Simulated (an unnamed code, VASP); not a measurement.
**BiPbIO2 in two plane-wave programs**

Wanted: the spread between two codes on one cell, functional and k mesh. The cell comes out of the VASP series on this material, whose earlier steps may have relaxed, scaled or displaced it; both programs get it as it stands.

Main program and level: unnamed code; plane waves, with VASP 6.6.1 beside it; relaxation of cell and atoms at LDA.

## Step 1: The starting structure

Symmetry: I4mm, No. 107, tetragonal system. Conventional cell: a = 3.975 Å, b = 3.975 Å, c = 13.348 Å, α = 90.00°, β = 90.00°, γ = 90.00°. Nearest to Bi lie 4 O at 2.26 Å and 4 I at 3.48 Å. Pb has 4 O at 2.38 Å and 4 I at 3.59 Å nearest. I has 4 Bi at 3.48 Å and 4 Pb at 3.59 Å nearest. Nearest to O lie 2 Bi at 2.26 Å and 2 Pb at 2.38 Å. Farther neighbours and most contacts between anions are not listed.

## Step 2: VASP: relaxation of cell and atoms, LDA

The relaxed volume is the usual yardstick between codes: its relative difference is about their pressure difference at one cell divided by the bulk modulus.

Lines of VASP's logs that name or quote its potential files are left out.

Contents of INCAR:

```
SYSTEM = BiPbIO2
PREC = Accurate
ENCUT = 520
EDIFF = 1E-06
NELM = 100
ISMEAR = 0
SIGMA = 0.03
LREAL = .FALSE.
ALGO = Normal
GGA = CA
NBANDS = 30
LORBIT = 11
LWAVE = .FALSE.
LCHARG = .FALSE.
KPAR = 4
IBRION = 2
NSW = 50
ISIF = 3
EDIFFG = -0.01
```

Contents of POSCAR:

```
BiPbIO2
1.0
   -1.9877375991      1.9877375991      6.6742405542
    1.9877375991     -1.9877375991      6.6742405542
    1.9877375991      1.9877375991     -6.6742405542
Bi Pb I O
1 1 1 2
Direct
    0.3372833543      0.3372833543      0.0000000000
    0.6585315870      0.6585315870      0.0000000000
    0.9915724999      0.9915724999      0.0000000000
    0.2563057794      0.7563057794      0.5000000000
    0.7563057794      0.2563057794      0.5000000000
```

Contents of KPOINTS:

```
Automatic mesh
0
Gamma
8 8 8
0 0 0
```

Potentials, in the order of the species: Bi_d, Pb_d, I and O (LDA family, release 64).

Command:

```bash
mpirun -np 4 vasp_std
```

Numbers of over 12 decimals in the logs are rounded to 6 here.

What it wrote:

```text
[banner, memory and clock lines left out]
running    4 mpi-ranks, on    1 nodes
 distrk:  each k-point on    1 cores,    4 groups
 distr:  one band on    1 cores,    1 groups

 POSCAR found type information on POSCAR BiPbI O
 POSCAR found :  4 types and       5 ions
 LDA part: xc-table for (Slater(with rela. corr.)+CA(PZ))
 , standard interpolation
 POSCAR, INCAR and KPOINTS ok, starting setup
 FFT: planning ... GRIDC
 FFT: planning ... GRID_SOFT
 FFT: planning ... GRID
 WAVECAR not read
 entering main loop
       N       E                     dE             d eps       ncg     rms          rms(c)
DAV:   1     0.555272301406E+03    0.55527E+03   -0.23465E+04  3540   0.179E+03
DAV:   2     0.491255985847E+02   -0.50615E+03   -0.48368E+03  3614   0.493E+02
DAV:   3    -0.279563528177E+02   -0.77082E+02   -0.73429E+02  4598   0.198E+02
DAV:   4    -0.320274078631E+02   -0.40711E+01   -0.40327E+01  4224   0.467E+01
DAV:   5    -0.321926167968E+02   -0.16521E+00   -0.16509E+00  4742   0.104E+01    0.121E+01
DAV:   6    -0.281080983055E+02    0.40845E+01   -0.16466E+01  5506   0.507E+01    0.553E+00
DAV:   7    -0.279511834951E+02    0.15691E+00   -0.27664E+00  4552   0.122E+01    0.293E+00
DAV:   8    -0.279216498159E+02    0.29534E-01   -0.64456E-01  4608   0.498E+00    0.113E+00
DAV:   9    -0.278992864525E+02    0.22363E-01   -0.31513E-02  5784   0.230E+00    0.331E-01
DAV:  10    -0.278999850288E+02   -0.69858E-03   -0.88995E-03  4926   0.925E-01    0.162E-01
DAV:  11    -0.278996809419E+02    0.30409E-03   -0.12151E-03  5458   0.363E-01    0.356E-02
DAV:  12    -0.278997073477E+02   -0.26406E-04   -0.37247E-04  4052   0.105E-01    0.334E-02
DAV:  13    -0.278997008949E+02    0.64529E-05   -0.17522E-05  5652   0.446E-02    0.164E-02
DAV:  14    -0.278996993468E+02    0.15480E-05   -0.11736E-05  4616   0.308E-02    0.357E-03
DAV:  15    -0.278996994471E+02   -0.10030E-06   -0.16045E-06  3036   0.104E-02
   1 F= -.27899699E+02 E0= -.27899699E+02  d E =-.278997E+02
 curvature:   0.00 expect dE= 0.000E+00 dE for cont linesearch  0.000E+00
 trial: gam= 0.00000 g(F)=  0.741E-06 g(S)=  0.127E-05 ort = 0.000E+00 (trialstep = 0.100E+01)
 search vector abs. value=  0.201E-05
 reached required accuracy - stopping structural energy minimisation
```

Hardware: 4 MPI ranks of Intel Xeon 6975P-C (Granite Rapids), shared host.

Parts of OUTCAR (step 2):

```text
ion  position               nearest neighbor table
   1  0.337  0.337  0.000-   4 2.26   5 2.26   4 2.26   5 2.26   3 3.48   3 3.48   3 3.48   3 3.48
                             2 3.69   2 3.69   2 3.69   2 3.69
   2  0.659  0.659  0.000-   4 2.38   5 2.38   4 2.38   5 2.38   3 3.59   3 3.59   3 3.59   3 3.59
                             1 3.69   1 3.69   1 3.69   1 3.69
   3  0.992  0.992  0.000-   1 3.48   1 3.48   1 3.48   1 3.48   2 3.59   2 3.59   2 3.59   2 3.59

  LATTYP: Found a body centered tetragonal cell.
 ALAT       =     3.9754751982
 C/A-ratio  =     3.3577070521

 Subroutine GETGRP returns: Found  8 space group operations
 (whereof  8 operations were pure point group operations)

The static configuration has the point symmetry C_4v.

 Found     59 irreducible k-points:

   k-points           NKPTS =     59   k-points in BZ     NKDIM =     59   number of bands    NBANDS=     30

   dimension x,y,z NGX =    54 NGY =   54 NGZ =   54
   dimension x,y,z NGXF=   108 NGYF=  108 NGZF=  108

   ENCUT  =  520.0 eV  38.22 Ry    6.18 a.u.  13.47 13.47 13.47*2*pi/ulx,y,z

   NELECT =      48.0000    total number of electrons

 k-points in reciprocal lattice and weights: Automatic mesh
   0.00000000  0.00000000  0.00000000       0.002
   0.12500000  0.00000000  0.00000000       0.016
   0.25000000  0.00000000  0.00000000       0.016
   0.37500000  0.00000000  0.00000000       0.016
   0.50000000  0.00000000  0.00000000       0.008
   0.12500000  0.12500000  0.00000000       0.016
   0.25000000  0.12500000  0.00000000       0.031
   0.37500000  0.12500000  0.00000000       0.031
   0.50000000  0.12500000  0.00000000       0.031
[...]
-0.37500000 -0.37500000  0.37500000       0.004
   0.50000000  0.50000000  0.50000000       0.002

 average (electrostatic) potential at core
       1-104.8237       2 -90.2120       3 -89.8485       4 -69.7418       5 -69.7418

 E-fermi :   5.7348

 k-point     1 :       0.0000    0.0000    0.0000
  band No.  band energies     occupation
    ...
     20       3.7519      2.00000
     21       3.7519      2.00000
     22       4.7471      2.00000
     23       4.7471      2.00000
     24       5.0710      2.00000
     25       7.1820      0.00000
     26      10.2072      0.00000
     27      10.8244      0.00000
     28      10.8244      0.00000
     29      11.5132      0.00000
    ...

 k-point     2 :       0.1250    0.0000    0.0000
  band No.  band energies     occupation
    ...
     20       3.6786      2.00000
     21       3.9072      2.00000
     22       4.4769      2.00000
     23       4.8183      2.00000
     24       5.2073      2.00000
     25       7.7646      0.00000
     26       9.7451      0.00000
     27      10.5712      0.00000
     28      10.7142      0.00000
     29      11.5731      0.00000
    ...

 k-point     3 :       0.2500    0.0000    0.0000
  band No.  band energies     occupation
    ...
     20       3.3672      2.00000
     21       4.0189      2.00000
     22       4.6949      2.00000
     23       5.0065      2.00000
     24       5.2645      2.00000
     25       8.5524      0.00000
     26       9.4989      0.00000
     27      10.0626      0.00000
     28      10.5424      0.00000
     29      11.6182      0.00000
    ...

  Total        0.0017227      0.0017227      0.0112093      0.0000000      0.0000000      0.0000000
  in kB        0.0261669      0.0261669      0.1702587      0.0000000      0.0000000      0.0000000
  external PRESSURE =       0.0741975 kB  Pullay stress =       0.0000000 kB

  energy-cutoff  :      520.00
  volume of cell :      105.48
      direct lattice vectors                 reciprocal lattice vectors
    -1.987737599  1.987737599  6.674240554     0.000000000  0.251542256  0.074914890
     1.987737599 -1.987737599  6.674240554     0.251542256  0.000000000  0.074914890
     1.987737599  1.987737599 -6.674240554     0.251542256  0.251542256  0.000000000

 POSITION                                       TOTAL-FORCE (eV/Angst)
 -----------------------------------------------------------------------------------
      0.00000      0.00000      4.50222         0.000000      0.000000     -0.001860
      0.00000      0.00000      8.79040         0.000000      0.000000      0.000846
      0.00000      0.00000     13.23599        -0.000000     -0.000000     -0.002351
      1.98774      0.00000      3.42129         0.000000      0.000000      0.001682
      0.00000      1.98774      3.42129        -0.000000     -0.000000      0.001682
 -----------------------------------------------------------------------------------
    total drift:                               -0.000001     -0.000001      0.000225

  FREE ENERGIE OF THE ION-ELECTRON SYSTEM (eV)
  ---------------------------------------------------
  free  energy   TOTEN  =       -27.8996994471 eV

  energy  without entropy=      -27.8996994471  energy(sigma->0) =      -27.89969945

 reached required accuracy - stopping structural energy minimisation

 total charge
# of ion       s       p       d       tot
------------------------------------------
    1        1.616   0.946  10.025  12.587
    2        1.458   0.537   9.871  11.865
    3        1.515   2.795   0.014   4.324
    4        1.567   3.388   0.000   4.955
    5        1.567   3.388   0.000   4.955
--------------------------------------------------
tot          7.722  11.054  19.910  38.685

[... 3 further parts left out ...]
```

CONTCAR:

```
BiPbIO2
   1.00000000000000
    -1.9877375990999999    1.9877375990999999    6.6742405541999998
     1.9877375990999999   -1.9877375990999999    6.6742405541999998
     1.9877375990999999    1.9877375990999999   -6.6742405541999998
  Bi              Pb              I               O
     1     1     1     2
Direct
     0.3372833542999985    0.3372833542999985    0.0000000000000000
     0.6585315869999988    0.6585315869999988    0.0000000000000000
     0.9915724999000020    0.9915724999000020    0.0000000000000000
     0.2563057794000017    0.7563057794000017    0.5000000000000000
     0.7563057794000017    0.2563057794000017    0.5000000000000000
```

## Step 3: unnamed code: relaxation of cell and atoms, LDA

The unnamed code runs on its default PAW (the set named soft_2) files.

The same cell, functional (in two slightly different forms), mesh and smearing now go to the unnamed code, which takes its cutoff from its data sets.

Contents of input.yaml:

```yaml
crystal:
  lattice:
    - [-1.9877375991, 1.9877375991, 6.6742405542]
    - [1.9877375991, -1.9877375991, 6.6742405542]
    - [1.9877375991, 1.9877375991, -6.6742405542]
  atoms:
    - { symbol: Bi, position: [0.3372833543, 0.3372833543, 0.0] }
    - { symbol: Pb, position: [0.658531587, 0.658531587, 0.0] }
    - { symbol: I, position: [0.9915724999, 0.9915724999, 0.0] }
    - { symbol: O, position: [0.2563057794, 0.7563057794, 0.5] }
    - { symbol: O, position: [0.7563057794, 0.2563057794, 0.5] }
hamiltonian:
  xc: lda
  pseudopotentials: { kind: paw }
kpoints:
  mp_grid: { grid: [8, 8, 8] }
scf:
  occupations: { method: gaussian, width: 0.03 }
relax:
  f_tol: 0.01
  max_steps: 60
  cell: { stress_tol: 0.05 }
output:
  forces: true
  stress: true
```

Command:

```bash
dft run input.yaml --threads 4 --pin off --max-ram 9216MiB --backend cpu --events-out ev --progress --plain --runs-dir out
```

What it wrote:

```text
basis.fft_grid_basis auto: the FFT boxes are laid along the combinations [[1, 0, 1], [0, 1, 1], [0, 0, 1]] of the cell's own vectors, 3.975, 3.975 and 7.242 Å long. The dense box has 27×27×50 points. Along the cell's own vectors, as sized, it would have 50×50×50, 3.43 times as many. Of the 8 symmetry operations that the crystal satisfies within crystal.symmetry.tolerance (time reversal apart; of a slab, those that ke [...]
Engine: dft, aarch64-unknown-linux-gnu
Pseudopotentials: kind: paw
Pseudopotential: Bi, paw, valence charge 15, recommended cutoff 420 eV (normal), Bi.paw
Pseudopotential: Pb, paw, valence charge 14, recommended cutoff 420 eV (normal), Pb.paw
Pseudopotential: I, paw, valence charge 17, recommended cutoff 420 eV (normal), I.paw
Pseudopotential: O, paw, valence charge 6, recommended cutoff 420 eV (normal), O.paw
Functional definition: SPW92
  exchange = slater_x
  correlation = pw_c
Crystal: 5 atoms, lattice volume = 105.482 Å³
Basis set: ecut = 420 eV, 2067 PW (Γ), FFT grids on a1+a3, a2+a3, a3
Bands: 35, of which v1, the nominal top of the filled ones, is band 29 counted from 1 (28 counted from 0)
Symmetry: 8 space group operations
Space group: I4mm (ITA 107), of the structure as read, at distance tolerance 4.7e-5 Å
k-points: 59 of 512 (time reversal used)
Non-local potential: Bi, projectors of the file, l = 0: 2, l = 1: 2, l = 2: 2, l = 3: 2
Non-local potential: Pb, projectors of the file, l = 0: 2, l = 1: 2, l = 2: 2, l = 3: 2
Non-local potential: I, projectors of the file, l = 0: 2, l = 1: 2, l = 2: 2, l = 3: 2
Non-local potential: O, projectors of the file, l = 0: 2, l = 1: 2, l = 2: 1
PAW form: soft (Blöchl's): semilocal exchange-correlation on the pseudo side does not see the compensation charge
PAW frozen core: Bi, regenerated for the run's functional, and the local potential with it (the file was generated under x = pbe(κ = 0.804, μ = 0.219515), c = pbe(β = 0.066725))
PAW frozen core: Pb, regenerated for the run's functional, and the local potential with it (the file was generated under x = pbe(κ = 0.804, μ = 0.219515), c = pbe(β = 0.066725))
PAW frozen core: I, regenerated for the run's functional, and the local potential with it (the file was generated under x = pbe(κ = 0.804, μ = 0.219515), c = pbe(β = 0.066725))
PAW frozen core: O, regenerated for the run's functional, and the local potential with it (the file was generated under x = pbe(κ = 0.804, μ = 0.219515), c = pbe(β = 0.066725))
PAW one-centre angular grid: Bi, 590 points (default); XC on 64 Gauss nodes
PAW one-centre angular grid: Pb, 590 points (default); XC on 64 Gauss nodes
PAW one-centre angular grid: I, 590 points (default); XC on 64 Gauss nodes
PAW one-centre angular grid: O, 110 points (default); XC on 64 Gauss nodes
Initial density: superposition of atomic densities (neutral atoms: chi_scale 0, normalization atom), corrected by the library's trained network
Initial wavefunctions: pseudopotential atomic-orbital guess
Functional: x = slater, c = lda
SCF iter   1: F=—  HF=-32155.155174 eV  |F-HF|=—  |Δ(HF+E_count)|=         —  Δρ=1.25e-2  dr2=1.53e-1  ethr=1.77e-3  ⟨swp⟩=8.4  Hψ=10166  notcnv=0  defer=4
preconditioner: auto → Resta (q_TF=auto, 2.469 Å⁻¹)  ε∞=3.4  [insulator: Δε(μ)=1.531 eV  Ē_g=16.036 eV  σ=0.030 eV  W_gap=1.00  n_scr=32 (ndim 8)  ℏωp=25.0 eV  f_vac=0.005  D(μ)=0.00/eV (n_scr^D=0)  ε∞_Penn≈3.4]
SCF iter   2: F=—  HF=-32155.124161 eV  |F-HF|=—  |Δ(HF+E_count)|=   3.10e-2  Δρ=4.90e-3  dr2=2.64e-2  ethr=2.64e-4  ⟨swp⟩=2.0  Hψ=2894  notcnv=0  defer=98
SCF iter   3: F=—  HF=-32155.118351 eV  |F-HF|=—  |Δ(HF+E_count)|=   5.81e-3  Δρ=9.08e-4  dr2=6.67e-4  ethr=4.55e-5  ⟨swp⟩=2.0  Hψ=2935  notcnv=0  defer=102
SCF iter   4: F=—  HF=-32155.118194 eV  |F-HF|=—  |Δ(HF+E_count)|=   1.58e-4  Δρ=2.21e-4  dr2=5.66e-5  ethr=1.15e-6  ⟨swp⟩=2.0  Hψ=3666  notcnv=0  defer=102
SCF iter   5: F=—  HF=-32155.118161 eV  |F-HF|=—  |Δ(HF+E_count)|=   3.24e-5  Δρ=5.67e-5  dr2=2.68e-6  ethr=9.76e-8  ⟨swp⟩=2.0  Hψ=3666  notcnv=0  defer=102
SCF iter   6: F=—  HF=-32155.118161 eV  |F-HF|=—  |Δ(HF+E_count)|=   6.37e-7  Δρ=1.31e-5  dr2=1.54e-7  ethr=4.62e-9  ⟨swp⟩=2.0  Hψ=3674  notcnv=0  defer=102
SCF iter   7: F=-32155.118161 eV  HF=-32155.118161 eV  |F-HF|=5.60e-9  |Δ(HF+E_count)|=   5.41e-8  Δρ=2.79e-6  dr2=8.45e-9  ethr=1.72e-10  ⟨swp⟩=5.0  Hψ=7585  notcnv=0
SCF 1 converged in 7 iterations: F = -32155.118161 eV  dr2 = 8.45e-9
  greatest PAW one-centre occupation: 1.000 electrons in one spin orbital (limit 2), on the I atom at site 2 (counted from 0), in its partial waves of l = 2
relax step   1: F+E_penalty+E_count = -32155.11816053 eV  Δ(F+E_penalty+E_count) = +0.000e0 eV  max|allowed force component| = 9.308e-2 eV/Å  Δτ_max = 0.0000 Å  P = -0.246 GPa  Ω = 105.482 Å³  (7 SCF iters, dr2 threshold 1.00e-7 eV, accepted)
[...]
relax step   2: F+E_penalty+E_count = -32155.11844115 eV  Δ(F+E_penalty+E_count) = -2.806e-4 eV  max|allowed force component| = 7.957e-2 eV/Å  Δτ_max = 0.0089 Å  P = +0.173 GPa  Ω = 105.386 Å³  energy of the carried Pulay correction = +2.082e-4 eV  (6 SCF iters, dr2 threshold 5.00e-7 eV, accepted)
[...]
relax step   3: F+E_penalty+E_count = -32155.11878670 eV  Δ(F+E_penalty+E_count) = -3.455e-4 eV  max|allowed force component| = 1.919e-3 eV/Å  Δτ_max = 0.0045 Å  P = +0.009 GPa  Ω = 105.392 Å³  energy of the carried Pulay correction = +1.946e-4 eV  (6 SCF iters, dr2 threshold 3.96e-7 eV, accepted)
[...]
relax step   4: F+E_penalty+E_count = -32155.11857866 eV  Δ(F+E_penalty+E_count) = +2.080e-4 eV  max|allowed force component| = 1.892e-3 eV/Å  Δτ_max = 0.0000 Å  P = +0.007 GPa  Ω = 105.392 Å³  stress off target by 3.22e-2 GPa  SCF on the basis re-selected at this cell (its energy is not comparable with the rows above)  (8 SCF iters)
basis re-selected at this cell: Δ(F+E_penalty+E_count) = +2.080e-4 eV, ΔP = -0.002 GPa vs the last step (what re-selecting the basis moved, of the pressure what is left beyond the Pulay correction that the steps carried, after the strain that the cell walked since its last selection, with what the two solves' SCF thresholds leave and, on support functions, any second-order correction that the steps lacked; it is no m [...]
SCF converged after 8 iterations
Free energy (F): -32155.118579 eV
Harris-Foulkes:  -32155.118579 eV  (|F-HF|=0.00e0)
Internal energy: -32155.118579 eV  (E = F + TS)
E sigma→0 (E₀):  -32155.118579 eV
Fermi energy:    9.852099 eV
--- Per-component energies (eV) ---
  E_band       = -455.367699
  E_kinetic    = 1130.187628
  E_local      = -4935.281560  (includes V_loc(G=0)·N_el)
  E_nonlocal   = 937.104956
  E_hartree    = 2062.851768
  E_xc         = -644.266998
  E_vxc        = -596.095214  (∫ρ·V_xc dr)
  E_paw        = -25408.232171  (= ΣΔE_a)
  E_vpaw       = -1116.991557  (= ΣTr[D̂ρ^β])
  E_aug_tail   = 0.004513  (compensation charges beyond the density's cutoff)
  E_ewald      = -5298.379174
  E_core_change = 0.892460  (= ΣΔE_core)
  E_smearing   = -0.000000  (= −TS)
  E_closure    = 0.000000  (closes the sum)
  Σ components = -32155.118579   (vs F -32155.118579, Δ=0.00e0)
--- Forces (eV/Å), atoms counted from 1 ---
  atom   1  Bi     0.00000000    -0.00000000    -0.00187887
  atom   2  Pb     0.00000000     0.00000000    -0.00189119
  atom   3  I      0.00000000     0.00000000     0.00048368
  atom   4  O      0.00000000     0.00000000     0.00164575
  atom   5  O     -0.00000000     0.00000000     0.00164575
  max |Σ_I F_I| component: 5.13e-6 eV/Å
--- Stress (GPa, compression-positive) ---
       -0.005383      -0.000000       0.000000
       -0.000000      -0.005383      -0.000000
        0.000000      -0.000000       0.032206
  P = ⅓ Tr σ = 0.0071 GPa (0.071 kbar)
--- Relaxed structure (3 steps of the walk, 3 accepted, 1 SCFs on fresh bases) ---
  F+E_penalty+E_count = -32155.11857866 eV   max|allowed force component| = 1.892e-3 eV/Å   (the final SCF, on the basis selected at the relaxed cell)
  cell:  # Å, volume = 105.3918 Å³
    - [-1.986159, 1.986159, 6.679113]
    - [1.986159, -1.986159, 6.679113]
    - [1.986159, 1.986159, -6.679113]
  atoms:
    - { symbol: Bi, position: [0.336955, 0.336955, 0] }
    - { symbol: Pb, position: [0.658818, 0.658818, 0] }
    - { symbol: I, position: [0.991517, 0.991517, 0] }
    - { symbol: O, position: [0.256355, 0.756355, 0.5] }
    - { symbol: O, position: [0.756355, 0.256355, 0.5] }
```

It took 17 s on 4 threads of Arm Neoverse V2, shared host; peak memory 0.52 GiB.

## Step 4: Side by side

Known differences besides the PAW data sets themselves: the two LDA forms differ slightly; both relaxations stop at a tolerance, which leaves soft axes loose, and VASP keeps its plane-wave basis; the data sets hold 58 valence electrons in the unnamed code (default PAW (the set named soft_2) files) and 48 in VASP; the cutoff is 420 eV in the unnamed code and 520 eV in VASP; the unnamed code makes its cores anew for this functional, VASP keeps those of its LDA data sets; the unnamed code adds a Pulay correction to the stress that steers its cell, VASP none. Total energies have different zeros and are not compared.

The two programs side by side:

| quantity | unnamed code | VASP | difference |
| --- | --- | --- | --- |
| volume (Å³) | 105.39 | 105.48 | -0.09 % |
| edge a after relaxation, in the typed setting (Å) | 7.246 | 7.242 | +0.05 % |

The walks stopped with 0.01 GPa left in the unnamed code and 0.01 GPa in VASP; each walk ends within a tolerance, so the volume difference is uncertain by about these residues over the bulk modulus, most in soft cells.

## Step 5: Summary of results

* difference in volume (relaxation of cell and atoms, LDA): -0.086 %

The difference in volume is -0.086 % (relaxation of cell and atoms, LDA), within the 1.2 % picked in this series as the mark of a large difference, as far as the stopping tolerances let one tell. How closely two codes agree says nothing of how well the functional describes the real material.

[Lines on the potential files, build, host, timing and source positions are cut from VASP's logs without a mark.]

[Logs are printed without paths, hosts, clocks, repeated set-up lines and the standing remarks that a program may print on its own settings, such as how far it seeks lower states.]

[Hosts, paths, dates, database ids (printed as entryN), source tags and the programs' standing remarks are cut or masked in the printed files.]
